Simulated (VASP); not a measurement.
# CuSi11HN16 (a cell with a defect) in VASP: notebook

Runs on CuSi11HN16 (a cell with a defect). Level: PBE. Tasks: single point.

All numbers are computed with VASP 6.6.1; they aren't measurements. Logs are shortened: lines on timing, memory, paths and dates and some standing lists are left out, and cuts for length are marked.

**1. The cell of the first run**

The cell holds a defect, 29 atoms: a = 7.663 Å, b = 7.663 Å, c = 5.852 Å, α = 90.00°, β = 90.00°, γ = 120.00°.

**2. Single point, PBE**

INCAR

```
SYSTEM = CuSi11HN16
ALGO = Normal
EDIFF = 1E-6
ENCUT = 520
GGA = PE
GGA_COMPAT = .False.
ISIF = 2
ISMEAR = 0
LASPH = .True.
LCHARG = .False.
LREAL = .False.
LWAVE = .False.
NBANDS = 88
NELECT = 138.0
NELM = 120
PREC = Accurate
SIGMA = 0.01
```

KPOINTS

```
Automatic mesh
0
Gamma
  1 1 1
  0.25 0.25 0.25
```

POSCAR

```
CuSi11HN16
1.0
    7.6633883300      0.0000000000      0.0000000000
   -3.8316941700      6.6366889800      0.0000000000
    0.0000000000      0.0000000000      5.8522780000
Si N Cu H
11 16 1 1
Direct
    0.2310993400      0.8249884700      0.3750000000
    0.4061108600      0.2310993400      0.1250000000
    0.8249884700      0.5938891400      0.1250000000
    0.1750115300      0.4061108600      0.3750000000
    0.5938891400      0.7689006600      0.3750000000
    0.7689006600      0.1750115300      0.1250000000
    0.2310993400      0.8249884700      0.8750000000
    0.8249884700      0.5938891400      0.6250000000
    0.1750115300      0.4061108600      0.8750000000
    0.5938891400      0.7689006600      0.8750000000
    0.7689006600      0.1750115300      0.6250000000
    0.3333333300      0.6666666700      0.3750000000
    0.6666666700      0.3333333300      0.1250000000
    0.9691753800      0.6699950300      0.3750000000
    0.2991803500      0.9691753800      0.1250000000
    0.6699950300      0.7008196500      0.1250000000
    0.3300049700      0.2991803500      0.3750000000
    0.0308246200      0.3300049700      0.1250000000
    0.7008196500      0.0308246200      0.3750000000
    0.3333333300      0.6666666700      0.8750000000
    0.6666666700      0.3333333300      0.6250000000
    0.9691753800      0.6699950300      0.8750000000
    0.2991803500      0.9691753800      0.6250000000
    0.6699950300      0.7008196500      0.6250000000
    0.3300049700      0.2991803500      0.8750000000
    0.0308246200      0.3300049700      0.6250000000
    0.7008196500      0.0308246200      0.8750000000
    0.4061108600      0.2310993400      0.6250000000
    0.8218740000      0.3942480000      0.6250000000
```

Potentials or basis: VASP PAW PBE potentials, release 64 (Si, N, Cu, H).

Command:

```sh
$ cat potpaw_PBE.64/Si/POTCAR potpaw_PBE.64/N/POTCAR potpaw_PBE.64/Cu/POTCAR potpaw_PBE.64/H/POTCAR > POTCAR
$ mpirun -np 1 vasp_std > vasp.out
```

OUTCAR:

```text
SYSTEM = CuSi11HN16
   EDIFF = 1E-6
   ENCUT = 520
   GGA = PE
   ISIF = 2
   ISMEAR = 0
   LASPH = .True.
   LREAL = .False.
   NELECT = 138.0
   NELM = 120
   PREC = Accurate

 ion  position               nearest neighbor table
   1  0.231  0.825  0.375-  12 1.74  14 1.75  15 1.75  23 1.75   7 2.93   7 2.93   5 3.02   4 3.02
                             8 3.07   3 3.07   2 3.07
   2  0.406  0.231  0.125-  13 1.74  15 1.75  17 1.75  25 1.75  28 2.93  28 2.93   6 3.02   3 3.02
                             4 3.07   9 3.07   7 3.07   1 3.07
   3  0.825  0.594  0.125-  13 1.74  16 1.75  14 1.75  22 1.75   8 2.93   8 2.93   2 3.02   6 3.02
                            10 3.07   5 3.07   7 3.07   1 3.07
   4  0.175  0.406  0.375-  12 1.74  17 1.75  18 1.75  26 1.75   9 2.93   9 2.93   5 3.02   1 3.02
                             2 3.07  11 3.07   6 3.07
   5  0.594  0.769  0.375-  12 1.74  19 1.75  16 1.75  24 1.75  10 2.93  10 2.93   1 3.02   4 3.02
                             3 3.07   8 3.07  11 3.07   6 3.07
   6  0.769  0.175  0.125-  13 1.74  18 1.75  19 1.75  27 1.75  11 2.93  11 2.93   2 3.02   3 3.02
                             4 3.07   9 3.07   5 3.07  10 3.07
   7  0.231  0.825  0.875-  20 1.74  22 1.75  15 1.75  23 1.75   1 2.93   1 2.93  10 3.02   9 3.02
                             8 3.07   3 3.07   2 3.07
   8  0.825  0.594  0.625-  29 1.52  21 1.74  24 1.75  14 1.75  22 1.75   3 2.93   3 2.93  11 3.02
                            10 3.07   5 3.07   1 3.07   7 3.07
   9  0.175  0.406  0.875-  20 1.74  25 1.75  18 1.75  26 1.75   4 2.93   4 2.93  10 3.02   7 3.02
                             2 3.07  11 3.07   6 3.07
  10  0.594  0.769  0.875-  20 1.74  27 1.75  24 1.75  16 1.75   5 2.93   5 2.93   7 3.02   9 3.02
                             3 3.07   8 3.07  11 3.07   6 3.07
  11  0.769  0.175  0.625-  29 1.52  21 1.74  26 1.75  27 1.75  19 1.75   6 2.93   6 2.93   8 3.02
                             4 3.07   9 3.07   5 3.07  10 3.07
  12  0.333  0.667  0.375-   1 1.74   4 1.74   5 1.74
  13  0.667  0.333  0.125-   6 1.74   3 1.74   2 1.74
  14  0.969  0.670  0.375-   1 1.75   3 1.75   8 1.75
  15  0.299  0.969  0.125-   2 1.75   1 1.75   7 1.75
  16  0.670  0.701  0.125-   3 1.75   5 1.75  10 1.75
  17  0.330  0.299  0.375-   4 1.75   2 1.75  28 1.75
  18  0.031  0.330  0.125-   6 1.75   4 1.75   9 1.75
  19  0.701  0.031  0.375-   5 1.75   6 1.75  11 1.75
  20  0.333  0.667  0.875-   7 1.74   9 1.74  10 1.74
  21  0.667  0.333  0.625-  29 1.04  11 1.74   8 1.74  28 1.74
  22  0.969  0.670  0.875-   7 1.75   3 1.75   8 1.75
  23  0.299  0.969  0.625-  28 1.75   7 1.75   1 1.75
  24  0.670  0.701  0.625-   8 1.75   5 1.75  10 1.75
  25  0.330  0.299  0.875-   9 1.75   2 1.75  28 1.75
  26  0.031  0.330  0.625-  11 1.75   9 1.75   4 1.75
  27  0.701  0.031  0.875-  10 1.75   6 1.75  11 1.75
  28  0.406  0.231  0.625-  21 1.74  23 1.75  17 1.75  25 1.75   2 2.93   2 2.93
  29  0.822  0.394  0.625-  21 1.04   8 1.52  11 1.52

  LATTYP: Found a hexagonal cell.
 ALAT       =     7.6633883300
 C/A-ratio  =     0.7636671597

  Lattice vectors:

 A1 = (   7.6633883300,   0.0000000000,   0.0000000000)
 A2 = (  -3.8316941700,   6.6366889800,   0.0000000000)
 A3 = (   0.0000000000,   0.0000000000,   5.8522780000)

Analysis of symmetry for initial positions (statically):
=====================================================================
 Subroutine PRICEL returns:
 Original cell was already a primitive cell.

 Routine SETGRP: Setting up the symmetry group for a
 hexagonal supercell.

 Subroutine GETGRP returns: Found  2 space group operations
 (whereof  1 operations were pure point group operations)
 out of a pool of 24 trial point group operations.

The static configuration has the point symmetry C_1 .
 The point group associated with its full space group is C_1h.

Analysis of symmetry for dynamics (positions and initial velocities):
=====================================================================
 Subroutine PRICEL returns:
 Original cell was already a primitive cell.

 Routine SETGRP: Setting up the symmetry group for a
 hexagonal supercell.

 Subroutine GETGRP returns: Found  2 space group operations
 (whereof  1 operations were pure point group operations)
 out of a pool of 24 trial point group operations.

The dynamic configuration has the point symmetry C_1 .
 The point group associated with its full space group is C_1h.

 Subroutine INISYM returns: Found  2 space group operations
[... 55 lines left out ...]
                 6           6
[... 21 lines left out ...]
                28          28
                29          29

----------------------------------------------------------------------------------------

 KPOINTS: Automatic mesh

Automatic generation of k-mesh.
 Grid dimensions read from file:
 generate k-points for:    1    1    1

 Generating k-lattice:

  Cartesian coordinates                     Fractional coordinates (reciprocal lattice)
     0.130490582  0.075338772  0.000000000     1.000000000  0.000000000  0.000000000
     0.000000000  0.150677545  0.000000000     0.000000000  1.000000000  0.000000000
     0.000000000  0.000000000  0.170873632     0.000000000  0.000000000  1.000000000

  Length of vectors
     0.150677545  0.150677545  0.170873632

  Shift w.r.t. Gamma in fractional coordinates (k-lattice)
     0.250000000  0.250000000  0.250000000

 Subroutine IBZKPT returns following result:
 ===========================================

 Found      3 irreducible k-points:

 Following reciprocal coordinates:
            Coordinates               Weight
  0.250000  0.250000  0.250000      4.000000
 -0.250000  0.500000  0.250000      4.000000
  0.500000  0.250000  0.250000      4.000000
   k-points           NKPTS =      3   k-points in BZ     NKDIM =      3   number of bands    NBANDS=     88
   number of dos      NEDOS =    301   number of ions     NIONS =     29
   total plane-waves  NPLWV = 172800
   dimension x,y,z NGX =    60 NGY =   60 NGZ =   48
   dimension x,y,z NGXF=   120 NGYF=  120 NGZF=   96
   ions per type =              11  16   1   1
   NGX,Y,Z   is equivalent  to a cutoff of  13.02, 13.02, 13.64 a.u.
   NGXF,Y,Z  is equivalent  to a cutoff of  26.03, 26.03, 27.27 a.u.
 SYSTEM =  CuSi11HN16
   PREC   = accura    normal or accurate (medium, high low for compatibility)
   ISTART =      0    job   : 0-new  1-cont  2-samecut
   ICHARG =      2    charge: 1-file 2-atom 10-const
   ISPIN  =      1    spin polarized calculation?
   LNONCOLLINEAR =      F non collinear calculations
   LSORBIT =      F    spin-orbit coupling
   LASPH  =      T    aspherical Exc in radial PAW
   ENCUT  =  520.0 eV  38.22 Ry    6.18 a.u.  14.25 14.25 10.88*2*pi/ulx,y,z
   NELM   =    120;   NELMIN=  2; NELMDL= -5     # of ELM steps
   EDIFF  = 0.1E-05   stopping-criterion for ELM
   LREAL  =      F    real-space projection
   EDIFFG = 0.1E-04   stopping-criterion for IOM
   NSW    =      0    number of steps for IOM
   IBRION =     -1    ionic relax: 0-MD 1-quasi-New 2-CG
   NFREE  =      0    steps in history (QN), initial steepest desc. (CG)
   ISIF   =      2    stress and relaxation
   ISYM   =      2    0-nonsym 1-usesym 2-fastsym
   POTIM  = 0.5000    time-step for ionic-motion
   TEBEG  =    0.0;   TEEND  =   0.0 temperature during run
   PSTRESS=    0.0 pullay stress
   NELECT =     138.0000    total number of electrons
   NUPDOWN=      -1.0000    fix difference up-down
   EMIN   =  10.00;   EMAX   =-10.00  energy-range for DOS
   EFERMI =   0.00;   METHOD = LEGACY
   ISMEAR =     0;   SIGMA  =   0.01  broadening in eV -4-tet -1-fermi 0-gaus
   EFERMI_NEDOS =   21; number of points for ismear=-14 and -15
   IALGO  =     38    algorithm
   IMIX   =      4    mixing-type and parameters
     AMIX     =   0.40;   BMIX     =  1.00
     AMIX_MAG =   1.60;   BMIX_MAG =  1.00
  volume/ion in A,a.u.               =      10.26        69.26
  Fermi-wavevector in a.u.,A,eV,Ry     =   1.267074  2.394423 21.843847  1.605477
  Thomas-Fermi vector in A             =   2.400242
   LORBIT       =      0    0 simple, 1 ext, 2 COOP (PROOUT), +10 PAW based schemes
   GGA     = PE    functional components
   LHFCALC =     F    Hartree Fock is set to
   AEXX    =    0.0000 exact exchange contribution
   IVDW    =     0    specifies the selected vdW correction
   LEPSILON=     F    determine dielectric tensor
   LRPA    =     F    only Hartree local field effects (RPA)
 non-spin polarized calculation
 Gauss-broadening in eV      SIGMA  =   0.01
  energy-cutoff  :      520.00
  volume of cell :      297.64
 maximum number of plane-waves:      8005
 NGX is ok and might be reduce to    60
   NGX = 29   NGY = 29   NGZ = 21

 number of electron     137.9999990 magnetization

 Free energy of the ion-electron system (eV)
  ---------------------------------------------------
  ext. energy  EPLUGINS =         0.00000000
  ---------------------------------------------------
  free energy    TOTEN  =      -204.35395023 eV

  energy without entropy =     -204.35395023  energy(sigma->0) =     -204.35395023

 E-fermi :   8.9354     XC(G=0): -10.8900

 val. band max:        8.8680128429   @ k =   0.5000   0.2500   0.2500
 cond. band min:      10.8701566168   @ k =  -0.2500   0.5000   0.2500
 fundamental gap:      2.0021437739
 Fermi energy:         8.9354072902

 k-point     1 :       0.2500    0.2500    0.2500
  band No.  band energies     occupation
      1     -12.7051      2.00000
      2     -11.2691      2.00000
      3     -10.7316      2.00000
      4     -10.4223      2.00000
      5     -10.0812      2.00000
      6      -9.7769      2.00000
[... 241 lines left out ...]
     80      12.6521      0.00000
     81      12.7492      0.00000
 [bands above 81 left out]

------------------------ aborting loop because EDIFF is reached ----------------------------------------

  FORCE on cell =-STRESS in cart. coord.  units (eV):
  Direction    XX          YY          ZZ          XY          YZ          ZX
  --------------------------------------------------------------------------------------
  -------------------------------------------------------------------------------------
  Total       36.9130530     46.4957513     31.7140725     -2.1730290      0.0000000      0.0000000
  in kB      198.6979113    250.2802642    170.7125106    -11.6971177      0.0000000      0.0000000
  external PRESSURE =     206.5635621 kB  Pullay stress =       0.0000000 kB

 VOLUME and BASIS-vectors are now :
 -----------------------------------------------------------------------------
  energy-cutoff  :      520.00
  volume of cell :      297.64
      direct lattice vectors                 reciprocal lattice vectors
     7.663388330  0.000000000  0.000000000     0.130490582  0.075338772  0.000000000
    -3.831694170  6.636688980  0.000000000     0.000000000  0.150677545  0.000000000
     0.000000000  0.000000000  5.852278000     0.000000000  0.000000000  0.170873632

 POSITION                                       TOTAL-FORCE (eV/Angst)
 -----------------------------------------------------------------------------------
     -1.39010      5.47519      2.19460         0.251178      1.814860      2.140500
      2.22668      1.53373      0.73153        -3.287328      1.180051      0.000000
      4.04661      3.94146      0.73153        -0.059083     -0.495328      0.000000
     -0.21491      2.69523      2.19460         3.401619     -1.007595     -0.671414
      1.60501      5.10295      2.19460        -0.632421     -0.933702      0.112799
      5.22179      1.16150      0.73153        -0.037187      0.917688      0.000000
[... 21 lines left out ...]
      2.22668      1.53373      3.65767        -0.524449      0.168811      0.000000
      4.78770      2.61650      3.65767         2.887906      1.565007      0.000000
 -----------------------------------------------------------------------------------
    total drift:                               -0.000175     -0.000013     -0.000000

  FREE ENERGIE OF THE ION-ELECTRON SYSTEM (eV)
  ---------------------------------------------------
  free  energy   TOTEN  =      -204.3539502312 eV

  energy  without entropy=     -204.3539502312  energy(sigma->0) =     -204.35395023
```

Run time: 94 s. Hardware: 1 thread of Intel Xeon 6975P-C (Granite Rapids), shared host; peak memory 0.42 GiB.

What came out:

```
Free energy   : -204.3540 eV
Largest force : 6.578 eV/Å
```

Forces in eV/Å, atoms in the order of the input:
```
Si   0.251  1.815  2.140
Si  -3.287  1.180  0.000
Si  -0.059 -0.495  0.000
Si   3.402 -1.008 -0.671
Si  -0.632 -0.934  0.113
Si  -0.037  0.918  0.000
Si   0.251  1.815 -2.140
Si  -1.770  2.831  0.000
Si   3.402 -1.008  0.671
Si  -0.632 -0.934 -0.113
Si   0.479 -3.233  0.000
N    0.008  0.103 -0.248
N    0.888  0.054  0.000
N   -0.614 -0.419 -0.553
N    0.392 -1.101  0.000
N    0.350  0.569  0.000
N   -3.026  1.842 -4.963
N   -1.739 -0.211  0.000
N    0.219 -0.128 -0.045
N    0.008  0.103  0.248
N    3.034  1.295  0.000
N   -0.614 -0.419  0.553
N    0.720 -6.538  0.000
N    0.242  0.661  0.000
N   -3.026  1.842  4.963
N   -0.792 -0.205  0.000
N    0.219 -0.128  0.045
Cu  -0.524  0.169  0.000
H    2.888  1.565  0.000
```

Caveat: the k points lie up to 1.07 Å⁻¹ apart; the cell carries a net charge on a neutralising background, which shifts energy and pressure; the cell is charged against a uniform background, so pressure and absolute levels hang on convention.

**3. Single point, PBE**

Edit INCAR of step 2 so:

```diff
@@ -13,3 +13,2 @@
 NBANDS = 88
-NELECT = 138.0
 NELM = 120
```

KPOINTS is that of step 2.

POSCAR is that of step 2.

Potentials or basis: VASP PAW PBE potentials, release 64 (Si, N, Cu, H).

Command:

```sh
$ cat potpaw_PBE.64/Si/POTCAR potpaw_PBE.64/N/POTCAR potpaw_PBE.64/Cu/POTCAR potpaw_PBE.64/H/POTCAR > POTCAR
$ mpirun -np 1 vasp_std > vasp.out
```

Run time: 98 s. Hardware: 1 thread of Intel Xeon 6975P-C (Granite Rapids), shared host; peak memory 0.43 GiB.

Results (log left out):

```
Free energy            : -219.8280 eV
Pressure               : 7.8 GPa
Largest force          : 5.093 eV/Å
Band gap on the k mesh : 0.15 eV
```

Forces on the atoms (eV/Å):
```
Si  -0.022  0.670  0.246
Si  -0.986  0.005  0.000
Si  -0.180 -0.126  0.000
Si   0.971 -0.428 -0.599
Si  -0.021 -0.254  0.057
Si   0.124  0.230  0.000
Si  -0.022  0.670 -0.246
Si  -2.325  4.531  0.000
Si   0.971 -0.428  0.599
Si  -0.021 -0.254 -0.057
Si   1.440 -4.805  0.000
N   -0.055  0.090  0.020
N    0.267  0.082  0.000
N   -0.239 -0.415  0.038
N    0.086 -0.347  0.000
N    0.093  0.166  0.000
N   -1.988  1.096 -3.698
N   -0.793 -0.032  0.000
N   -0.054  0.216  0.162
N   -0.055  0.090 -0.020
N    3.909  1.670  0.000
N   -0.239 -0.415 -0.038
N    0.539 -3.661  0.000
N    0.212  0.077  0.000
N   -1.988  1.096  3.698
N   -0.555 -0.090  0.000
N   -0.054  0.216 -0.162
Cu  -1.410 -0.569  0.000
H    2.397  0.918  0.000
```

Stress tensor (GPa, compression positive):
```
 8.54 -0.24  0.00
-0.24 10.53  0.00
 0.00  0.00  4.32
```

Levels at points of the mesh, in eV from the valence-band top:
```csv
k point,band 65,band 66,band 67,band 68,band 69,band 70,band 71,band 72
"(0.25, 0.25, 0.25)",-0.76,-0.32,-0.17,0.00,0.30,4.66,4.73,5.02
```

Caveat: the k points lie up to 1.07 Å⁻¹ apart.

**4. Single point, PBE**

INCAR

```
  PREC = Accurate
  ENCUT = 520
  EDIFF = 1E-6
  ISMEAR = 0
  SIGMA = 0.01
  LREAL = F
  LASPH = T
  NELM = 120
  ALGO = Normal
  ISIF = 2
  LWAVE = F
  LCHARG = F
  GGA = PE
  NBANDS = 88
  NELECT = 138.0
  GGA_COMPAT = F
```

KPOINTS is that of step 3.

Edit POSCAR of step 3 so:

```diff
@@ -2,5 +2,5 @@
 1.0
-    7.6633883300      0.0000000000      0.0000000000
-   -3.8316941700      6.6366889800      0.0000000000
-    0.0000000000      0.0000000000      5.8522780000
+    7.6633883346      0.0000000000      0.0000000000
+   -3.8316941673      6.6366889768      0.0000000000
+    0.0000000000      0.0000000000      5.8522779955
 Si N Cu H
```

Command:

```sh
$ cat potpaw_PBE.64/Si/POTCAR potpaw_PBE.64/N/POTCAR potpaw_PBE.64/Cu/POTCAR potpaw_PBE.64/H/POTCAR > POTCAR
$ mpirun -np 1 vasp_std > vasp.out
```

Wall time 95 s (1 thread of Intel Xeon 6975P-C (Granite Rapids), shared host); peak memory 0.42 GiB.

It converged, with:

```yaml
Free_energy: -204.3540 eV
Largest_force: 6.578 eV/Å
```

Forces on the atoms (eV/Å):
```
Si   0.251  1.815  2.140
Si  -3.287  1.180  0.000
Si  -0.059 -0.495  0.000
Si   3.402 -1.008 -0.671
Si  -0.632 -0.934  0.113
Si  -0.037  0.918  0.000
Si   0.251  1.815 -2.140
Si  -1.770  2.831  0.000
Si   3.402 -1.008  0.671
Si  -0.632 -0.934 -0.113
Si   0.479 -3.233  0.000
N    0.008  0.103 -0.248
N    0.888  0.054  0.000
N   -0.614 -0.419 -0.553
N    0.392 -1.101  0.000
N    0.350  0.569  0.000
N   -3.026  1.842 -4.963
N   -1.739 -0.211  0.000
N    0.219 -0.128 -0.045
N    0.008  0.103  0.248
N    3.034  1.295  0.000
N   -0.614 -0.419  0.553
N    0.720 -6.538  0.000
N    0.242  0.661  0.000
N   -3.026  1.842  4.963
N   -0.792 -0.205  0.000
N    0.219 -0.128  0.045
Cu  -0.524  0.169  0.000
H    2.888  1.565  0.000
```

Levels at points of the mesh, in eV from the Fermi level:
| k point | band 66 | band 67 | band 68 | band 69 | band 70 | band 71 | band 72 | band 73 |
| --- | --- | --- | --- | --- | --- | --- | --- | --- |
| (0.25, 0.25, 0.25) | -1.00 | -0.77 | -0.36 | -0.07 | 2.02 | 2.20 | 2.34 | 2.50 |

Caveat: the k points lie up to 1.07 Å⁻¹ apart; the cell carries a net charge on a neutralising background, which shifts energy and pressure; the cell is charged against a uniform background, so pressure and absolute levels hang on convention.

**5. Single point, PBE**

INCAR

```
SYSTEM = CuSi11HN16
PREC = Accurate
ENCUT = 520
EDIFF = 1E-6
ISMEAR = 0
SIGMA = 0.01
LREAL = .FALSE.
LASPH = .TRUE.
NELM = 120
ALGO = Normal
ISIF = 2
LWAVE = .FALSE.
LCHARG = .FALSE.
GGA = PE
NBANDS = 88
GGA_COMPAT = .FALSE.
```

KPOINTS is that of step 4.

POSCAR is that of step 4.

Command:

```sh
$ cat potpaw_PBE.64/Si/POTCAR potpaw_PBE.64/N/POTCAR potpaw_PBE.64/Cu/POTCAR potpaw_PBE.64/H/POTCAR > POTCAR
$ mpirun -np 1 vasp_std > vasp.out
```

Wall time 1.8 min (1 thread of Intel Xeon 6975P-C (Granite Rapids), shared host); peak memory 0.43 GiB.

Results (log left out):

```yaml
Free_energy: -219.8280 eV
Pressure: 7.8 GPa
Largest_force: 5.093 eV/Å
Band_gap_on_the_k_mesh: 0.15 eV
```

Forces in eV/Å, atoms in the order of the input:
```
Si  -0.022  0.670  0.246
Si  -0.986  0.005  0.000
Si  -0.180 -0.126  0.000
Si   0.971 -0.428 -0.599
Si  -0.021 -0.254  0.057
Si   0.124  0.230  0.000
Si  -0.022  0.670 -0.246
Si  -2.325  4.531  0.000
Si   0.971 -0.428  0.599
Si  -0.021 -0.254 -0.057
Si   1.440 -4.805  0.000
N   -0.055  0.090  0.020
N    0.267  0.082  0.000
N   -0.239 -0.415  0.038
N    0.086 -0.347  0.000
N    0.093  0.166  0.000
N   -1.988  1.096 -3.698
N   -0.793 -0.032  0.000
N   -0.054  0.216  0.162
N   -0.055  0.090 -0.020
N    3.909  1.670  0.000
N   -0.239 -0.415 -0.038
N    0.539 -3.661  0.000
N    0.212  0.077  0.000
N   -1.988  1.096  3.698
N   -0.555 -0.090  0.000
N   -0.054  0.216 -0.162
Cu  -1.410 -0.569  0.000
H    2.397  0.918  0.000
```

Stress tensor (GPa, compression positive):
```
 8.54 -0.24  0.00
-0.24 10.53  0.00
 0.00  0.00  4.32
```

Levels at points of the mesh, in eV from the valence-band top:
```
           k point  band 66  band 67  band 68  band 69  band 70  band 71
(0.25, 0.25, 0.25)    -0.32    -0.17     0.00     0.30     4.66     4.73
```

Caveat: the k points lie up to 1.07 Å⁻¹ apart.
